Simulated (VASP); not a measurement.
# Gap of Cu2O (Cuprite), level by level, part 5 of 6

Aim: compute the gap of Cu2O (Cuprite) from the cheapest level upwards and hold each value against experiment. The start is a cell from a database of measured crystal structures.

VASP 6.6.1, plane waves and PAW; the level of theory is named at each step.

So far, least gap on mesh and path (eV): step 2 (bands, level LDA) 0.545; step 6 (bands, level TB-mBJ) 0.800; step 7 (bands, level BLYP) 0.668; step 8 (bands, level AM05) 0.515; step 10 (bands, level HSE06) 2.05.

The database entry behind the starting cell differs from later determinations by our own check (0.1 to 0.3 % short, probably kX units), so it need not match the best structure at ambient conditions.

## (11) Dielectric constant for the exchange share

This step: PBE; plane waves and PAW (Cu, O) (VASP 6.6.1).

The share of exact exchange of the next level is the inverse of the dielectric constant, which this PBE response run supplies.

Input file INCAR:

```
SYSTEM = Cu2O
PREC = Accurate
ENCUT = 520
EDIFF = 1E-08
NELM = 100
ISMEAR = 0
SIGMA = 0.01
LREAL = .FALSE.
ALGO = Normal
GGA = PE
NBANDS = 34
LASPH = .TRUE.
LORBIT = 11
LWAVE = .FALSE.
LCHARG = .FALSE.
KPAR = 8
LEPSILON = .TRUE.
```

Input file POSCAR:

```
Cu2O
1.0
    4.2600000000      0.0000000000      0.0000000000
    0.0000000000      4.2600000000      0.0000000000
    0.0000000000      0.0000000000      4.2600000000
Cu O
4 2
Direct
    0.2500000000      0.2500000000      0.2500000000
    0.2500000000      0.7500000000      0.7500000000
    0.7500000000      0.7500000000      0.2500000000
    0.7500000000      0.2500000000      0.7500000000
    0.0000000000      0.0000000000      0.0000000000
    0.5000000000      0.5000000000      0.5000000000
```

Input file KPOINTS:

```
Automatic mesh
0
Gamma
10 10 10
0 0 0
```

The projector-augmented-wave data sets are Cu and O (PBE family, release 64).

Launch:

```console
$ mpirun -np 8 vasp_std
```

Numbers of over 12 decimals in the logs are rounded to 6 here.

Output:

```text
[banner, memory and clock lines left out]
running    8 mpi-ranks, on    1 nodes
 distrk:  each k-point on    1 cores,    8 groups
 distr:  one band on    1 cores,    1 groups

 POSCAR found type information on POSCAR CuO
 POSCAR found :  2 types and       6 ions
 [... a notice as in an earlier step ...]

 LDA part: xc-table for (Slater+PW92), standard interpolation
 POSCAR, INCAR and KPOINTS ok, starting setup
 FFT: planning ... GRIDC
 FFT: planning ... GRID_SOFT
 FFT: planning ... GRID
 WAVECAR not read
 entering main loop
       N       E                     dE             d eps       ncg     rms          rms(c)
DAV:   1     0.530737028782E+03    0.53074E+03   -0.25699E+04  3808   0.259E+03
DAV:   2     0.588456849647E+02   -0.47189E+03   -0.45703E+03  3822   0.472E+02
DAV:   3    -0.274998314660E+02   -0.86346E+02   -0.83263E+02  5274   0.225E+02
DAV:   4    -0.333138139523E+02   -0.58140E+01   -0.57248E+01  5750   0.648E+01
DAV:   5    -0.333835817366E+02   -0.69768E-01   -0.69621E-01  5296   0.865E+00    0.185E+01
DAV:   6    -0.304278796488E+02    0.29557E+01   -0.61724E+01  5140   0.146E+02    0.124E+01
DAV:   7    -0.271824767596E+02    0.32454E+01   -0.15052E+01  4954   0.938E+01    0.325E+00
DAV:   8    -0.272847861377E+02   -0.10231E+00   -0.18717E+00  4658   0.838E+00    0.164E+00
DAV:   9    -0.272622823761E+02    0.22504E-01   -0.10274E-01  5318   0.434E+00    0.639E-01
DAV:  10    -0.272562073658E+02    0.60750E-02   -0.42682E-02  5254   0.326E+00    0.295E-01
DAV:  11    -0.272550244305E+02    0.11829E-02   -0.87603E-03  6268   0.110E+00    0.839E-02
DAV:  12    -0.272549123243E+02    0.11211E-03   -0.11251E-03  5162   0.341E-01    0.225E-02
DAV:  13    -0.272549250216E+02   -0.12697E-04   -0.15974E-04  5052   0.171E-01    0.986E-03
DAV:  14    -0.272549235987E+02    0.14229E-05   -0.12608E-05  4616   0.749E-02    0.216E-03
DAV:  15    -0.272549236026E+02   -0.39136E-08   -0.11469E-06  5720   0.156E-02    0.119E-03
DAV:  16    -0.272549235950E+02    0.75715E-08   -0.14662E-07  5016   0.395E-03    0.218E-04
DAV:  17    -0.272549236188E+02   -0.23741E-07   -0.65789E-09  2176   0.141E-03    0.215E-04
DAV:  18    -0.272549236264E+02   -0.76707E-08   -0.98093E-09  2118   0.174E-03
   1 F= -.27254924E+02 E0= -.27254924E+02  d E =-.207120E-55
 Linear response reoptimize wavefunctions to high precision
DAV:   1    -0.272549236271E+02   -0.62300E-09   -0.22171E-09  2130   0.437E-04
DAV:   2    -0.272549236270E+02    0.63665E-11   -0.84111E-10  2060   0.314E-04
 Linear response G [H, r] |phi>, progress :
  Direction:   1
       N       E                     dE             d eps       ncg     rms
RMM:   1    -0.159557617950E+03   -0.15956E+03   -0.42178E+02  5507   0.379E+02
RMM:   2    -0.153344520117E+03    0.62131E+01   -0.24814E+01  4737   0.805E+01
RMM:   3    -0.157763701582E+03   -0.44192E+01   -0.19645E+01  5888   0.301E+01
RMM:   4    -0.158228211673E+03   -0.46451E+00   -0.14760E+00  5833   0.611E+00
RMM:   5    -0.158264919335E+03   -0.36708E-01   -0.17078E-01  6092   0.170E+00
RMM:   6    -0.158269030699E+03   -0.41114E-02   -0.22256E-02  6247   0.490E-01
RMM:   7    -0.158269977159E+03   -0.94646E-03   -0.39709E-03  6111   0.170E-01
RMM:   8    -0.158270095977E+03   -0.11882E-03   -0.72824E-04  6273   0.660E-02
RMM:   9    -0.158270123886E+03   -0.27909E-04   -0.24692E-04  6085   0.315E-02
RMM:  10    -0.158270128457E+03   -0.45714E-05   -0.16809E-04  6104   0.188E-02
RMM:  11    -0.158270131388E+03   -0.29301E-05   -0.17504E-04  5625   0.155E-02
RMM:  12    -0.158270132051E+03   -0.66333E-06   -0.17788E-04  5028   0.139E-02
RMM:  13    -0.158270132257E+03   -0.20605E-06   -0.17910E-04  4644   0.140E-02
RMM:  14    -0.158270132282E+03   -0.24631E-07   -0.17917E-04  4601   0.138E-02
RMM:  15    -0.158270132316E+03   -0.34831E-07   -0.17954E-04  4530   0.138E-02
 Linear response G [H, r] |phi>, progress :
  Direction:   2
       N       E                     dE             d eps       ncg     rms
RMM:   1    -0.158758719700E+03   -0.15876E+03   -0.40884E+02  5674   0.378E+02
RMM:   2    -0.155828232086E+03    0.29305E+01   -0.24435E+01  4709   0.776E+01
RMM:   3    -0.160037099869E+03   -0.42089E+01   -0.19452E+01  5933   0.299E+01
RMM:   4    -0.160512974466E+03   -0.47587E+00   -0.14036E+00  5823   0.611E+00
RMM:   5    -0.160549141546E+03   -0.36167E-01   -0.16382E-01  6126   0.180E+00
RMM:   6    -0.160553255018E+03   -0.41135E-02   -0.22713E-02  6272   0.509E-01
RMM:   7    -0.160554212234E+03   -0.95722E-03   -0.38378E-03  6204   0.173E-01
RMM:   8    -0.160554329631E+03   -0.11740E-03   -0.69162E-04  6296   0.678E-02
RMM:   9    -0.160554361567E+03   -0.31936E-04   -0.21450E-04  6182   0.316E-02
RMM:  10    -0.160554365982E+03   -0.44158E-05   -0.12955E-04  6122   0.190E-02
RMM:  11    -0.160554367842E+03   -0.18598E-05   -0.12240E-04  5877   0.147E-02
RMM:  12    -0.160554367727E+03    0.11524E-06   -0.11600E-04  5208   0.133E-02
RMM:  13    -0.160554368225E+03   -0.49776E-06   -0.12007E-04  4772   0.129E-02
RMM:  14    -0.160554367900E+03    0.32500E-06   -0.11661E-04  4609   0.128E-02
RMM:  15    -0.160554368201E+03   -0.30138E-06   -0.11957E-04  4579   0.128E-02
 Linear response G [H, r] |phi>, progress :
  Direction:   3
       N       E                     dE             d eps       ncg     rms
RMM:   1    -0.157548802988E+03   -0.15755E+03   -0.42106E+02  5501   0.372E+02
RMM:   2    -0.157272590800E+03    0.27621E+00   -0.27895E+01  4732   0.771E+01
RMM:   3    -0.161025279143E+03   -0.37527E+01   -0.16014E+01  5866   0.272E+01
RMM:   4    -0.161455998421E+03   -0.43072E+00   -0.11403E+00  5798   0.554E+00
RMM:   5    -0.161483134354E+03   -0.27136E-01   -0.13130E-01  6131   0.153E+00
RMM:   6    -0.161486380904E+03   -0.32466E-02   -0.14310E-02  6221   0.418E-01
RMM:   7    -0.161486933171E+03   -0.55227E-03   -0.27210E-03  6157   0.138E-01
RMM:   8    -0.161487026633E+03   -0.93462E-04   -0.46852E-04  6247   0.534E-02
RMM:   9    -0.161487033461E+03   -0.68277E-05   -0.13841E-04  6115   0.261E-02
RMM:  10    -0.161487049286E+03   -0.15826E-04   -0.22101E-04  6072   0.166E-02
RMM:  11    -0.161487047775E+03    0.15116E-05   -0.19299E-04  5648   0.143E-02
RMM:  12    -0.161487048320E+03   -0.54542E-06   -0.19607E-04  5028   0.134E-02
RMM:  13    -0.161487047947E+03    0.37330E-06   -0.19187E-04  4563   0.133E-02
RMM:  14    -0.161487049579E+03   -0.16317E-05   -0.20808E-04  4412   0.132E-02
 Linear response to external field (no local field effect), progress :
  Direction:   1
       N       E                     dE             d eps       ncg     rms          rms(c)
RMM:   1    -0.647367736350E+00   -0.64737E+00   -0.23132E+00  4232   0.311E+01
[...]
Linear response to external field (no local field effect), progress :
  Direction:   2
       N       E                     dE             d eps       ncg     rms          rms(c)
RMM:   1    -0.743580237304E+00   -0.74358E+00   -0.27523E+00  4239   0.334E+01
RMM:   2    -0.154931051324E+01   -0.80573E+00    0.14924E+00  4608   0.739E+00
RMM:   3    -0.170518430643E+01   -0.15587E+00    0.39687E-01  5099   0.362E+00
RMM:   4    -0.175375803218E+01   -0.48574E-01    0.36753E-02  5566   0.146E+00
RMM:   5    -0.176112246068E+01   -0.73644E-02   -0.15432E-03  5879   0.651E-01
RMM:   6    -0.176257435295E+01   -0.14519E-02   -0.16537E-03  5999   0.217E-01
RMM:   7    -0.176271447123E+01   -0.14012E-03   -0.29642E-04  5950   0.659E-02
RMM:   8    -0.176272927836E+01   -0.14807E-04   -0.25313E-05  5799   0.195E-02
RMM:   9    -0.176273110953E+01   -0.18312E-05   -0.40639E-06  5630   0.618E-03
RMM:  10    -0.176273122683E+01   -0.11730E-06   -0.70702E-07  5496   0.212E-03
RMM:  11    -0.176273125277E+01   -0.25939E-07   -0.55049E-07  4705   0.113E-03
RMM:  12    -0.176273126054E+01   -0.77702E-08   -0.58928E-07  4051   0.855E-04
RMM:  13    -0.176273126644E+01   -0.59026E-08   -0.63699E-07  3436   0.828E-04
RMM:  14    -0.176273126958E+01   -0.31423E-08   -0.66629E-07  3152   0.819E-04
RMM:  15    -0.176273126864E+01    0.94348E-09   -0.65477E-07  3110   0.845E-04
 change of polarisation eV/A/(eV/A) component  2 :    -0.574     3.525    -0.268
 dielectric tensor                  component  2 :    -1.343     9.252    -0.626
 Linear response to external field (no local field effect), progress :
  Direction:   3
       N       E                     dE             d eps       ncg     rms          rms(c)
RMM:   1    -0.834068381931E+00   -0.83407E+00   -0.31243E+00  4247   0.335E+01
RMM:   2    -0.188632146009E+01   -0.10523E+01    0.22480E+00  4644   0.751E+00
RMM:   3    -0.211070373404E+01   -0.22438E+00    0.58958E-01  5118   0.356E+00
RMM:   4    -0.217910524287E+01   -0.68402E-01    0.53632E-02  5584   0.137E+00
RMM:   5    -0.218736446961E+01   -0.82592E-02    0.39181E-03  5859   0.603E-01
RMM:   6    -0.218909375099E+01   -0.17293E-02   -0.55363E-04  5960   0.206E-01
RMM:   7    -0.218929948758E+01   -0.20574E-03   -0.33052E-04  5920   0.724E-02
RMM:   8    -0.218932499393E+01   -0.25506E-04   -0.33242E-05  5666   0.198E-02
RMM:   9    -0.218932698108E+01   -0.19872E-05   -0.39673E-06  5482   0.573E-03
RMM:  10    -0.218932708209E+01   -0.10101E-06   -0.78862E-07  5109   0.203E-03
RMM:  11    -0.218932711322E+01   -0.31135E-07   -0.74359E-07  4439   0.112E-03
RMM:  12    -0.218932712199E+01   -0.87612E-08   -0.77652E-07  3828   0.902E-04
RMM:  13    -0.218932711905E+01    0.29321E-08   -0.73585E-07  3347   0.895E-04
RMM:  14    -0.218932711918E+01   -0.13102E-09   -0.73488E-07  3079   0.895E-04
RMM:  15    -0.218932712145E+01   -0.22684E-08   -0.75594E-07  3028   0.906E-04
 change of polarisation eV/A/(eV/A) component  3 :    -0.268    -0.268     4.379
 dielectric tensor                  component  3 :    -0.627    -0.626    11.249
 Linear response to external field, progress :
  Direction:   1
       N       E                     dE             d eps       ncg     rms          rms(c)
RMM:   1    -0.741669709455E+00   -0.74167E+00   -0.27299E+00  9443   0.327E+01
RMM:   2    -0.156781849951E+01   -0.82615E+00    0.15591E+00 10486   0.711E+00    0.147E+00
RMM:   3    -0.169372182366E+01   -0.12590E+00    0.39281E-01 10938   0.360E+00    0.851E-01
RMM:   4    -0.178259398054E+01   -0.88872E-01   -0.36105E-02 12369   0.218E+00    0.107E-01
RMM:   5    -0.178574369389E+01   -0.31497E-02   -0.55266E-04 12480   0.858E-01    0.753E-02
RMM:   6    -0.178912596381E+01   -0.33823E-02   -0.11730E-03 11737   0.385E-01    0.343E-02
RMM:   7    -0.179134913306E+01   -0.22232E-02   -0.36299E-04 11680   0.196E-01    0.890E-03
RMM:   8    -0.179140799442E+01   -0.58861E-04   -0.17689E-04 13804   0.811E-02    0.597E-03
RMM:   9    -0.179172320712E+01   -0.31521E-03   -0.17246E-05 13804   0.208E-02    0.249E-03
RMM:  10    -0.179154997608E+01    0.17323E-03   -0.22582E-06 13666   0.905E-03    0.113E-03
RMM:  11    -0.179157799185E+01   -0.28016E-04   -0.64727E-07 13940   0.276E-03    0.565E-04
RMM:  12    -0.179159885177E+01   -0.20860E-04   -0.67829E-07 13036   0.164E-03    0.846E-05
RMM:  13    -0.179160317656E+01   -0.43248E-05   -0.53843E-07 14319   0.110E-03    0.308E-05
RMM:  14    -0.179160355132E+01   -0.37476E-06   -0.57670E-07 11783   0.911E-04    0.147E-05
RMM:  15    -0.179160394280E+01   -0.39148E-06   -0.57589E-07 10300   0.889E-04    0.910E-06
 change of polarisation eV/A/(eV/A) component  1 :     3.440    -0.405    -0.317
 dielectric tensor                  component  1 :     9.052    -0.948    -0.742
 Linear response to external field, progress :
  Direction:   2
       N       E                     dE             d eps       ncg     rms          rms(c)
RMM:   1    -0.741664640510E+00   -0.74166E+00   -0.27298E+00  9443   0.327E+01
RMM:   2    -0.156779359658E+01   -0.82613E+00    0.15594E+00 10481   0.711E+00    0.147E+00
RMM:   3    -0.169378872207E+01   -0.12600E+00    0.39217E-01 10934   0.360E+00    0.851E-01
RMM:   4    -0.178259770239E+01   -0.88809E-01   -0.36094E-02 12374   0.218E+00    0.107E-01
RMM:   5    -0.178574312640E+01   -0.31454E-02   -0.50861E-04 12482   0.858E-01    0.753E-02
RMM:   6    -0.178910822737E+01   -0.33651E-02   -0.12213E-03 11729   0.386E-01    0.346E-02
RMM:   7    -0.179134552323E+01   -0.22373E-02   -0.36024E-04 11682   0.196E-01    0.897E-03
RMM:   8    -0.179140462973E+01   -0.59107E-04   -0.17708E-04 13799   0.813E-02    0.604E-03
RMM:   9    -0.179172594484E+01   -0.32132E-03   -0.17435E-05 13742   0.211E-02    0.251E-03
RMM:  10    -0.179155042258E+01    0.17552E-03   -0.21941E-06 13617   0.922E-03    0.114E-03
RMM:  11    -0.179157749527E+01   -0.27073E-04   -0.63416E-07 13939   0.280E-03    0.589E-04
RMM:  12    -0.179159931789E+01   -0.21823E-04   -0.62509E-07 12922   0.168E-03    0.842E-05
RMM:  13    -0.179160381024E+01   -0.44923E-05   -0.53691E-07 14341   0.112E-03    0.317E-05
RMM:  14    -0.179160396484E+01   -0.15460E-06   -0.56926E-07 11901   0.912E-04    0.151E-05
RMM:  15    -0.179160435826E+01   -0.39342E-06   -0.57433E-07 10116   0.885E-04    0.912E-06
 change of polarisation eV/A/(eV/A) component  2 :    -0.405     3.440    -0.318
 dielectric tensor                  component  2 :    -0.947     9.052    -0.743
 Linear response to external field, progress :
  Direction:   3
       N       E                     dE             d eps       ncg     rms          rms(c)
RMM:   1    -0.741682025078E+00   -0.74168E+00   -0.27300E+00  9444   0.327E+01
RMM:   2    -0.156785976993E+01   -0.82618E+00    0.15586E+00 10489   0.710E+00    0.147E+00
RMM:   3    -0.169374112388E+01   -0.12588E+00    0.39259E-01 10946   0.360E+00    0.851E-01
RMM:   4    -0.178259422933E+01   -0.88853E-01   -0.36107E-02 12366   0.218E+00    0.107E-01
RMM:   5    -0.178574071416E+01   -0.31465E-02   -0.51960E-04 12470   0.856E-01    0.752E-02
RMM:   6    -0.178913382734E+01   -0.33931E-02   -0.11641E-03 11726   0.384E-01    0.341E-02
RMM:   7    -0.179135036273E+01   -0.22165E-02   -0.35807E-04 11676   0.196E-01    0.890E-03
RMM:   8    -0.179140750489E+01   -0.57142E-04   -0.17766E-04 13801   0.811E-02    0.597E-03
RMM:   9    -0.179172528350E+01   -0.31778E-03   -0.17275E-05 13774   0.208E-02    0.250E-03
RMM:  10    -0.179154998727E+01    0.17530E-03   -0.22806E-06 13661   0.909E-03    0.114E-03
RMM:  11    -0.179157779780E+01   -0.27811E-04   -0.70951E-07 13921   0.277E-03    0.573E-04
RMM:  12    -0.179159895454E+01   -0.21157E-04   -0.66285E-07 13024   0.164E-03    0.858E-05
RMM:  13    -0.179160346015E+01   -0.45056E-05   -0.54068E-07 14306   0.110E-03    0.307E-05
RMM:  14    -0.179160375235E+01   -0.29220E-06   -0.56423E-07 11824   0.905E-04    0.146E-05
RMM:  15    -0.179160412130E+01   -0.36895E-06   -0.56312E-07 10262   0.882E-04    0.915E-06
 change of polarisation eV/A/(eV/A) component  3 :    -0.335    -0.387     3.440
 dielectric tensor                  component  3 :    -0.785    -0.906     9.052
 Born effective charges drift removed
```

It took 7.3 min on 8 MPI ranks of Intel Xeon Platinum 8488C (Sapphire Rapids), shared host; peak memory 6.2 GiB.

Parts of OUTCAR (step 11):

```text
   k-points           NKPTS =     56   k-points in BZ     NKDIM =     56   number of bands    NBANDS=     34

   NELECT =      56.0000    total number of electrons

  Total        1.9378421      1.9378421      1.9378421      0.0000000      0.0000000      0.0000000
  in kB       40.1605980     40.1605980     40.1605980      0.0000000      0.0000000      0.0000000
  external PRESSURE =      40.1605980 kB  Pullay stress =       0.0000000 kB

 POSITION                                       TOTAL-FORCE (eV/Angst)
 -----------------------------------------------------------------------------------
      1.06500      1.06500      1.06500        -0.000000     -0.000000     -0.000000
      1.06500      3.19500      3.19500         0.000000      0.000000      0.000000
      3.19500      3.19500      1.06500         0.000000     -0.000000      0.000000
      3.19500      1.06500      3.19500        -0.000000     -0.000000      0.000000
      0.00000      0.00000      0.00000        -0.000000      0.000000     -0.000000
      2.13000      2.13000      2.13000         0.000000      0.000000      0.000000
 -----------------------------------------------------------------------------------
    total drift:                               -0.000000      0.000000      0.000000

 MACROSCOPIC STATIC DIELECTRIC TENSOR (including local field effects in DFT)
 ------------------------------------------------------
           9.052092    -0.000000    -0.000000
           0.000000     9.052092    -0.000000
           0.000000     0.000000     9.052092
 ------------------------------------------------------

 PIEZOELECTRIC TENSOR (including local field effects)  for field in x, y, z        (C/m^2)
          XX          YY          ZZ          XY          YZ          ZX
  --------------------------------------------------------------------------------
  x     0.00000     0.00000    -0.00000     0.00000     0.00000     0.00000
  y    -0.00000    -0.00000    -0.00000     0.00000    -0.00000     0.00000
  z    -0.00000     0.00000    -0.00000    -0.00000     0.00000    -0.00000

 BORN EFFECTIVE CHARGES (including local field effects) (in |e|, cummulative output)
 ---------------------------------------------------------------------------------
 ion    1
    1     0.82905     0.40642     0.40642
    2     0.40642     0.82905     0.40642
    3     0.40642     0.40642     0.82905
 ion    2
    1     0.82905    -0.40642    -0.40642
    2    -0.40642     0.82905     0.40642
    3    -0.40642     0.40642     0.82905
 ion    3
    1     0.82905     0.40642    -0.40642
    2     0.40642     0.82905    -0.40642
    3    -0.40642    -0.40642     0.82905
 ion    4
    1     0.82905    -0.40642     0.40642
    2    -0.40642     0.82905    -0.40642
    3     0.40642    -0.40642     0.82905
 ion    5
    1    -1.65809    -0.00000     0.00000
    2    -0.00000    -1.65809    -0.00000
    3    -0.00000    -0.00000    -1.65809
 ion    6
    1    -1.65809    -0.00000    -0.00000
    2    -0.00000    -1.65809    -0.00000
    3    -0.00000    -0.00000    -1.65809

[... 7 parts as in an earlier step ...]

[... 3 further parts left out ...]
```

Energies printed during the response cycles are not total energies of the cell. With a direct gap this small, the dielectric response converges slowly with the mesh, so tensor and charges are uncertain; a mesh that holds the point of the least gap tends to give too large a tensor. At this level the cell is under a pressure of 4.0 GPa, so at these settings it is away from equilibrium.

This step gave:

```yaml
bands: 34
irreducible_k_points: 56
fermi_energy: 4.882 eV
pressure: 4.016 GPa
gap_on_the_k_mesh: 0.5388 eV
least_direct_gap_on_the_k_mesh: 0.5388 eV
```

Electronic dielectric tensor with local fields:

```
9.05 0.00 0.00
0.00 9.05 0.00
0.00 0.00 9.05
```

Born effective charge (e), principal values of the symmetric part by kind of site:

```
atom  atoms with these values    low  middle   high   mean
 Cu1                        4   0.42    0.42   1.64   0.83
  O5                        2  -1.66   -1.66  -1.66  -1.66
```

In full for O5:

```
-1.66  0.00  0.00
 0.00 -1.66  0.00
 0.00  0.00 -1.66
```

The Born charges sum to zero; the printed set may have that rule imposed, so this is no test.

(Part 5 of 6 ends here.)

[Lines on the potential files, build, host, timing and source positions are cut from VASP's logs without a mark.]

[Logs are printed without paths, hosts, clocks, repeated set-up lines and the standing remarks that a program may print on its own settings, such as how far it seeks lower states.]

[Hosts, paths, dates, database ids (printed as entryN), source tags and the programs' standing remarks are cut or masked in the printed files.]

[A measured line is paired with the nearest computed mode of its activity, which favours agreement.]

[In band tables of VASP the shares of atoms and orbitals are scaled to a sum of 1 inside the atoms' spheres.]
